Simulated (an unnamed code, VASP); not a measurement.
## YSb in two plane-wave programs

Wanted: the spread between two codes on one cell, functional and k mesh. The cell is taken from a series of VASP runs on this material, whose earlier steps may have relaxed, scaled or displaced it; both programs get it as it stands.

Calculated with the unnamed code; plane waves, with VASP 6.6.1 beside it; relaxation of cell and atoms at PBEsol with D4.

### 1. Starting point

It takes space group Fm-3m (No. 225, cubic). Conventional cell: a = 6.078 Å, b = 6.078 Å, c = 6.078 Å, α = 90.00°, β = 90.00°, γ = 90.00°. Nearest to Sb lie 6 Y at 3.04 Å. Nearest to Y lie 6 Sb at 3.04 Å. Farther neighbours are not listed.

Coordinates:

```cif
data_structure
_symmetry_space_group_name_H-M 'Fm-3m'
_symmetry_Int_Tables_number 225
_cell_length_a 6.0779
_cell_length_b 6.0779
_cell_length_c 6.0779
_cell_angle_alpha 90.000
_cell_angle_beta 90.000
_cell_angle_gamma 90.000
_cell_volume 224.53
loop_
_atom_site_label
_atom_site_type_symbol
_atom_site_symmetry_multiplicity
_atom_site_Wyckoff_symbol
_atom_site_fract_x
_atom_site_fract_y
_atom_site_fract_z
_atom_site_occupancy
Sb1 Sb 4 a 0.00000 0.00000 0.00000 1
Y1 Y 4 b 0.50000 0.00000 0.00000 1
```

### 2. VASP: relaxation of cell and atoms, PBEsol with D4

The relaxed volume is the usual yardstick between codes: its relative difference is about their pressure difference at one cell divided by the bulk modulus.

Lines of VASP's logs that name or quote its potential files are left out.

Input file INCAR:

```
SYSTEM = YSb
PREC = Accurate
ENCUT = 450
EDIFF = 1E-06
NELM = 100
ISMEAR = 0
SIGMA = 0.03
LREAL = .FALSE.
ALGO = Normal
GGA = PS
IVDW = 13
LORBIT = 11
LWAVE = .FALSE.
LCHARG = .FALSE.
KPAR = 2
IBRION = 2
NSW = 50
ISIF = 3
EDIFFG = -0.01
```

Input file POSCAR:

```
YSb
1.0
    0.0000000000      3.0389673315      3.0389673315
    3.0389673315      0.0000000000      3.0389673315
    3.0389673315      3.0389673315      0.0000000000
Sb Y
1 1
Direct
    0.0000000000      0.0000000000      0.0000000000
    0.5000000000      0.5000000000      0.5000000000
```

Input file KPOINTS:

```
Automatic mesh
0
Gamma
6 6 6
0 0 0
```

PAW data sets: Sb and Y_sv (PBE family, release 64).

On the command line:

```console
$ mpirun -np 2 vasp_std
```

Numbers of over 12 decimals in the logs are rounded to 6 here.

The program printed:

```text
[banner, memory and clock lines left out]
running    2 mpi-ranks, on    1 nodes
 distrk:  each k-point on    1 cores,    2 groups
 distr:  one band on    1 cores,    1 groups

 POSCAR found type information on POSCAR SbY
 POSCAR found :  2 types and       2 ions
|                                                                             |
|               ----> ADVICE to this user running VASP <----                  |
|                                                                             |
|     You enforced a specific xc type in the INCAR file but a different       |
|     [... a line on the potential file left out ...]
|     I HOPE YOU KNOW WHAT YOU ARE DOING!                                     |
|                                                                             |

 LDA part: xc-table for (Slater+PW92), standard interpolation
 POSCAR, INCAR and KPOINTS ok, starting setup
 FFT: planning ... GRIDC
 FFT: planning ... GRID_SOFT
 FFT: planning ... GRID
 WAVECAR not read
 entering main loop
       N       E                     dE             d eps       ncg     rms          rms(c)
DAV:   1     0.491541890776E+02    0.49154E+02   -0.66725E+03   384   0.103E+03
DAV:   2    -0.101901076538E+02   -0.59344E+02   -0.56727E+02   440   0.225E+02
DAV:   3    -0.143984156334E+02   -0.42083E+01   -0.41252E+01   688   0.433E+01
DAV:   4    -0.145217318790E+02   -0.12332E+00   -0.12318E+00   520   0.666E+00
DAV:   5    -0.145255022465E+02   -0.37704E-02   -0.37698E-02   564   0.104E+00    0.273E+01
DAV:   6    -0.138382322086E+02    0.68727E+00   -0.13396E+00   432   0.664E+00    0.193E+01
DAV:   7    -0.138054315882E+02    0.32801E-01   -0.10370E+00   484   0.582E+00    0.330E+00
DAV:   8    -0.137693026830E+02    0.36129E-01   -0.38759E-01   436   0.386E+00    0.632E-01
DAV:   9    -0.137651770920E+02    0.41256E-02   -0.17484E-02   456   0.933E-01    0.271E-01
DAV:  10    -0.137649606387E+02    0.21645E-03   -0.17807E-03   492   0.284E-01    0.261E-01
DAV:  11    -0.137649453767E+02    0.15262E-04   -0.16186E-04   440   0.138E-01    0.281E-02
DAV:  12    -0.137649442589E+02    0.11178E-05   -0.13347E-05   480   0.294E-02    0.258E-02
DAV:  13    -0.137649438305E+02    0.42841E-06   -0.52342E-06   524   0.140E-02
   1 F= -.14239654E+02 E0= -.14239168E+02  d E =-.142397E+02
 curvature:   0.00 expect dE= 0.000E+00 dE for cont linesearch  0.000E+00
 trial: gam= 0.00000 g(F)=  0.741E-61 g(S)=  0.881E-05 ort = 0.000E+00 (trialstep = 0.100E+01)
 search vector abs. value=  0.881E-05
 reached required accuracy - stopping structural energy minimisation
```

Parts of OUTCAR (step 2):

```text
ion  position               nearest neighbor table
   1  0.000  0.000  0.000-   2 3.04   2 3.04   2 3.04   2 3.04   2 3.04   2 3.04
   2  0.500  0.500  0.500-   1 3.04   1 3.04   1 3.04   1 3.04   1 3.04   1 3.04

  LATTYP: Found a face centered cubic cell.
 ALAT       =     6.0779346630

 Subroutine GETGRP returns: Found 48 space group operations
 (whereof 48 operations were pure point group operations)

The static configuration has the point symmetry O_h .

 Found     16 irreducible k-points:

   k-points           NKPTS =     16   k-points in BZ     NKDIM =     16   number of bands    NBANDS=     12

   dimension x,y,z NGX =    30 NGY =   30 NGZ =   30
   dimension x,y,z NGXF=    60 NGYF=   60 NGZF=   60

   ENCUT  =  450.0 eV  33.07 Ry    5.75 a.u.   7.43  7.43  7.43*2*pi/ulx,y,z

   NELECT =      16.0000    total number of electrons

 k-points in reciprocal lattice and weights: Automatic mesh
   0.00000000  0.00000000  0.00000000       0.005
   0.16666667  0.00000000  0.00000000       0.037
   0.33333333  0.00000000  0.00000000       0.037
   0.50000000  0.00000000  0.00000000       0.019
   0.16666667  0.16666667  0.00000000       0.028
   0.33333333  0.16666667  0.00000000       0.111
   0.50000000  0.16666667  0.00000000       0.111
  -0.33333333  0.16666667  0.00000000       0.111
  -0.16666667  0.16666667  0.00000000       0.056
[...]
-0.33333333  0.33333333  0.16666667       0.111
  -0.33333333  0.50000000  0.16666667       0.056

 average (electrostatic) potential at core
       1 -85.9394       2 -35.0555

 E-fermi :   5.1984

 k-point     1 :       0.0000    0.0000    0.0000
  band No.  band energies     occupation
      1     -37.1496      2.00000
      2     -17.1529      2.00000
      3     -17.1529      2.00000
      4     -17.1529      2.00000
      5      -4.6403      2.00000
      6       6.2759      0.00000
      7       6.2759      0.00000
      8       6.2759      0.00000
      9       6.4956      0.00000
     10       6.4956      0.00000
    ...

 k-point     2 :       0.1667    0.0000    0.0000
  band No.  band energies     occupation
    ...
      4     -17.1541      2.00000
      5      -4.3268      2.00000
      6       4.1922      2.00000
      7       4.9465      2.00000
      8       4.9465      2.00000
      9       6.9186      0.00000
     10       6.9186      0.00000
     11       7.1344      0.00000
     12       8.9026      0.00000

 k-point     3 :       0.3333    0.0000    0.0000
  band No.  band energies     occupation
    ...
      4     -17.1566      2.00000
      5      -3.5468      2.00000
      6       2.0418      2.00000
      7       3.9146      2.00000
      8       3.9146      2.00000
      9       7.6144      0.00000
     10       7.7759      0.00000
     11       7.7759      0.00000
     12      10.7171      0.00000

  DFT-D4 for vdW energy calculation

  Edisp (eV):   -0.47471

  Total      -0.01103    -0.01103    -0.01103     0.00000    -0.00000    -0.00000
  in kB      -0.31487    -0.31487    -0.31487     0.00000    -0.00000    -0.00000
  external pressure =       -0.31 kB  Pullay stress =        0.00 kB

  energy-cutoff  :      450.00
  volume of cell :       56.13
      direct lattice vectors                 reciprocal lattice vectors
     0.000000000  3.038967331  3.038967331    -0.164529574  0.164529574  0.164529574
     3.038967331  0.000000000  3.038967331     0.164529574 -0.164529574  0.164529574
     3.038967331  3.038967331  0.000000000     0.164529574  0.164529574 -0.164529574

 POSITION                                       TOTAL-FORCE (eV/Angst)
 -----------------------------------------------------------------------------------
      0.00000      0.00000      0.00000        -0.000000      0.000000      0.000000
      3.03897      3.03897      3.03897         0.000000     -0.000000     -0.000000
 -----------------------------------------------------------------------------------
    total drift:                                0.000000     -0.000000      0.000000

  FREE ENERGIE OF THE ION-ELECTRON SYSTEM (eV)
  ---------------------------------------------------
  free  energy   TOTEN  =       -14.2396537381 eV

  energy  without entropy=      -14.2386820105  energy(sigma->0) =      -14.23916787

 reached required accuracy - stopping structural energy minimisation

 total charge
# of ion       s       p       d       f       tot
--------------------------------------------------
    1        1.120   1.465   0.016   0.000   2.600
    2        2.172   6.330   1.007   0.030   9.539
--------------------------------------------------
tot          3.292   7.795   1.023   0.030  12.139

[... 3 further parts left out ...]
```

The PAW data sets were made with PBE, which is usual practice but a small mismatch for other functionals. The run keeps the 48 symmetry operations of its start, so it cannot find a distortion of lower symmetry.

### 3. The unnamed code: relaxation of cell and atoms, PBEsol with D4

The unnamed code runs on its default PAW (the set named soft_2) files.

The same cell, functional, mesh and smearing now go to the unnamed code, which takes its cutoff from its data sets.

Input file input.yaml:

```yaml
crystal:
  lattice:
    - [0.0, 3.0389673315, 3.0389673315]
    - [3.0389673315, 0.0, 3.0389673315]
    - [3.0389673315, 3.0389673315, 0.0]
  atoms:
    - { symbol: Sb, position: [0.0, 0.0, 0.0] }
    - { symbol: "Y", position: [0.5, 0.5, 0.5] }
hamiltonian:
  xc: pbesol
  pseudopotentials: { kind: paw }
  dispersion: d4
kpoints:
  mp_grid: { grid: [6, 6, 6] }
scf:
  occupations: { method: gaussian, width: 0.03 }
relax:
  f_tol: 0.01
  max_steps: 60
  cell: { stress_tol: 0.05 }
output:
  forces: true
  stress: true
```

On the command line:

```console
$ dft run input.yaml --threads 4 --pin off --max-ram 9216MiB --backend cpu --events-out ev --progress --plain --runs-dir out
```

The program printed:

```text
Engine: dft, aarch64-unknown-linux-gnu
Pseudopotentials: kind: paw
Pseudopotential: Sb, paw, valence charge 15, recommended cutoff 420 eV (normal), Sb.paw
Pseudopotential: Y, paw, valence charge 11, recommended cutoff 420 eV (normal), Y.paw
Functional definition: PBEsol
  exchange = pbesol_x
  correlation = pbesol_c
Crystal: 2 atoms, lattice volume = 56.132 Å³
Basis set: ecut = 420 eV, 1067 PW (Γ), exchange–correlation on 60×60×60 points (8 copies of the dense FFT grid, shifted against one another)
Bands: 17, of which v1, the nominal top of the filled ones, is band 13 counted from 1 (12 counted from 0)
Symmetry: 48 space group operations
Space group: Fm-3m (ITA 225), of the structure as read, at distance tolerance 3.8e-5 Å
k-points: 16 of 216
Non-local potential: Sb, projectors of the file, l = 0: 2, l = 1: 2, l = 2: 2, l = 3: 2
Non-local potential: Y, projectors of the file, l = 0: 3, l = 1: 2, l = 2: 2, l = 3: 1
PAW form: soft (Blöchl's): semilocal exchange-correlation on the pseudo side does not see the compensation charge
PAW frozen core: Sb, regenerated for the run's functional, and the local potential with it (the file was generated under x = pbe(κ = 0.804, μ = 0.219515), c = pbe(β = 0.066725))
PAW frozen core: Y, regenerated for the run's functional, and the local potential with it (the file was generated under x = pbe(κ = 0.804, μ = 0.219515), c = pbe(β = 0.066725))
PAW one-centre angular grid: Sb, 590 points (default); XC on 64 Gauss nodes
PAW one-centre angular grid: Y, 590 points (default); XC on 64 Gauss nodes
Initial density: superposition of atomic densities (neutral atoms: chi_scale 0, normalization atom), corrected by the library's trained network
Initial wavefunctions: pseudopotential atomic-orbital guess
Functional: x = pbesol(κ = 0.804, μ = 0.123457), c = pbesol(β = 0.046)
SCF iter   1: F=—  HF=-10206.042753 eV  |F-HF|=—  |Δ(HF+E_count)|=         —  Δρ=2.31e-3  dr2=2.17e-3  ethr=1.77e-3  ⟨swp⟩=6.0  Hψ=1397  notcnv=0
preconditioner: auto → none  [insulator: Δε(μ)=0.757 eV  Ē_g=6.637 eV  σ=0.030 eV  W_gap=0.52  n_scr=14 (ndim 8)  ℏωp=14.0 eV  f_vac=0.000  D(μ)=2.35/eV (n_scr^D=14)  ε∞_Penn≈5.5]
SCF iter   2: F=—  HF=-10206.040916 eV  |F-HF|=—  |Δ(HF+E_count)|=   1.84e-3  Δρ=1.03e-3  dr2=2.81e-4  ethr=8.34e-6  ⟨swp⟩=2.4  Hψ=595  notcnv=0  defer=1
SCF iter   3: F=—  HF=-10206.040941 eV  |F-HF|=—  |Δ(HF+E_count)|=   2.43e-5  Δρ=2.90e-4  dr2=7.73e-5  ethr=1.08e-6  ⟨swp⟩=2.0  Hψ=460  notcnv=0  defer=1
SCF iter   4: F=—  HF=-10206.040916 eV  |F-HF|=—  |Δ(HF+E_count)|=   2.48e-5  Δρ=1.40e-4  dr2=5.78e-6  ethr=2.97e-7  ⟨swp⟩=2.0  Hψ=458  notcnv=0  defer=1
SCF iter   5: F=—  HF=-10206.040918 eV  |F-HF|=—  |Δ(HF+E_count)|=   1.95e-6  Δρ=4.19e-5  dr2=5.36e-7  ethr=2.22e-8  ⟨swp⟩=2.4  Hψ=476  notcnv=0  defer=1
SCF iter   6: F=-10206.040918 eV  HF=-10206.040918 eV  |F-HF|=5.84e-9  |Δ(HF+E_count)|=   4.09e-8  Δρ=5.87e-6  dr2=9.91e-9  ethr=3.85e-10  ⟨swp⟩=4.9  Hψ=918  notcnv=0
SCF 1 converged in 6 iterations: F = -10206.040918 eV  dr2 = 9.91e-9
  greatest PAW one-centre occupation: 0.996 electrons in one spin orbital (limit 2), on the Sb atom at site 0 (counted from 0), in its partial waves of l = 2
relax step   1: F+E_penalty+E_count = -10206.04091770 eV  Δ(F+E_penalty+E_count) = +0.000e0 eV  max|allowed force component| = 1.923e-29 eV/Å  Δτ_max = 0.0000 Å  P = -0.072 GPa  Ω = 56.132 Å³  (6 SCF iters, dr2 threshold 1.00e-7 eV, accepted)
[...]
relax step   2: F+E_penalty+E_count = -10206.04093489 eV  Δ(F+E_penalty+E_count) = -1.719e-5 eV  max|allowed force component| = 1.183e-29 eV/Å  Δτ_max = 0.0000 Å  P = +0.062 GPa  Ω = 56.018 Å³  energy of the carried Pulay correction = +1.338e-5 eV  (4 SCF iters, dr2 threshold 1.31e-8 eV, accepted)
[...]
relax step   3: F+E_penalty+E_count = -10206.04093886 eV  Δ(F+E_penalty+E_count) = -3.969e-6 eV  max|allowed force component| = 1.507e-29 eV/Å  Δτ_max = 0.0000 Å  P = -0.000 GPa  Ω = 56.070 Å³  energy of the carried Pulay correction = +7.204e-6 eV  (4 SCF iters, dr2 threshold 9.65e-9 eV, accepted)
[...]
relax step   4: F+E_penalty+E_count = -10206.04093824 eV  Δ(F+E_penalty+E_count) = +6.191e-7 eV  max|allowed force component| = 7.757e-30 eV/Å  Δτ_max = 0.0000 Å  P = -0.000 GPa  Ω = 56.070 Å³  stress off target by 3.02e-4 GPa  SCF on the basis re-selected at this cell (its energy is not comparable with the rows above)  (5 SCF iters)
basis re-selected at this cell: Δ(F+E_penalty+E_count) = +6.191e-7 eV, ΔP = -0.000 GPa vs the last step (what re-selecting the basis moved, of the pressure what is left beyond the Pulay correction that the steps carried, after the strain that the cell walked since its last selection, with what the two solves' SCF thresholds leave and, on support functions, any second-order correction that the steps lacked; it is no m [...]
SCF converged after 5 iterations
Free energy (F): -10206.040938 eV
Harris-Foulkes:  -10206.040938 eV  (|F-HF|=7.28e-12)
Internal energy: -10206.039883 eV  (E = F + TS)
E sigma→0 (E₀):  -10206.040411 eV
Entropy (-TS):   -0.001055 eV (-0.528 meV/atom)
Fermi energy:    10.380217 eV
--- Per-component energies (eV) ---
  E_band       = -254.676228
  E_kinetic    = 515.614073
  E_local      = -2155.190917  (includes V_loc(G=0)·N_el)
  E_nonlocal   = 416.676515
  E_hartree    = 908.716083
  E_xc         = -310.997950
  E_vxc        = -297.269552  (∫ρ·V_xc dr)
  E_paw        = -7274.850788  (= ΣΔE_a)
  E_vpaw       = -551.938580  (= ΣTr[D̂ρ^β])
  E_aug_tail   = 0.000000  (compensation charges beyond the density's cutoff)
  E_ewald      = -2306.011897
  E_disp       = -0.475633  (pairwise vdW)
  E_core_change = 0.480630  (= ΣΔE_core)
  E_smearing   = -0.001055  (= −TS)
  E_closure    = 0.000000  (closes the sum)
  Σ components = -10206.040938   (vs F -10206.040938, Δ=0.00e0)
--- Forces (eV/Å), atoms counted from 1 ---
  atom   1  Sb    -0.00000000     0.00000000     0.00000000
  atom   2  Y      0.00000000    -0.00000000    -0.00000000
  max |Σ_I F_I| component: 1.39e-29 eV/Å
--- Stress (GPa, compression-positive) ---
       -0.000302      -0.000000      -0.000000
       -0.000000      -0.000302      -0.000000
       -0.000000      -0.000000      -0.000302
  P = ⅓ Tr σ = -0.0003 GPa (-0.003 kbar)
--- Relaxed structure (3 steps of the walk, 3 accepted, 1 SCFs on fresh bases) ---
  F+E_penalty+E_count = -10206.04093824 eV   max|allowed force component| = 7.757e-30 eV/Å   (the final SCF, on the basis selected at the relaxed cell)
  cell:  # Å, volume = 56.0702 Å³
    - [0, 3.037857, 3.037857]
    - [3.037857, 0, 3.037857]
    - [3.037857, 3.037857, 0]
  atoms:
    - { symbol: Sb, position: [0, 0, 0] }
    - { symbol: Y, position: [0.5, 0.5, 0.5] }
```

It took 2.6 s on 4 threads of Arm Neoverse N1, shared host; peak memory 0.34 GiB; 7.5 s of CPU time.

### 4. Side by side

Known differences besides the potentials themselves: both relaxations stop at a tolerance, which leaves soft axes loose, and VASP keeps its plane-wave basis; the data sets hold 26 valence electrons in the unnamed code (default PAW (the set named soft_2) files) and 16 in VASP; the cutoff is 420 eV in the unnamed code and 450 eV in VASP; the unnamed code makes its cores anew for this functional, VASP keeps those of its PBE data sets; VASP leaves aspherical gradient terms in its spheres out (LASPH is not set), the unnamed code keeps them; the unnamed code adds a Pulay correction to the stress that steers its cell, VASP none. Total energies have different zeros and are not compared.

The two programs side by side:

```csv
quantity,unnamed code,VASP,difference
volume (Å³),56.07,56.13,-0.11 %
"edge a after relaxation, in the typed setting (Å)",4.296,4.298,-0.03 %
```

The walks stopped with 0.00 GPa left in the unnamed code and -0.03 GPa in VASP; each walk ends within a tolerance, so the volume difference is uncertain by about these residues over the bulk modulus, most in soft cells.

### 5. Outcome

- difference in volume (relaxation of cell and atoms, PBEsol with D4): -0.11 %

**Reading.** The difference in volume is -0.11 % (relaxation of cell and atoms, PBEsol with D4), within the 1.2 % picked in this series as the mark of a large difference, as far as the stopping tolerances let one tell. How closely two codes agree says nothing of how well the functional describes the real material.

[Lines on the potential files, build, host, timing and source positions are cut from VASP's logs without a mark.]

[Logs are printed without paths, hosts, clocks, repeated set-up lines and the standing remarks that a program may print on its own settings, such as how far it seeks lower states.]

[Hosts, paths, dates, database ids (printed as entryN), source tags and the programs' standing remarks are cut or masked in the printed files.]
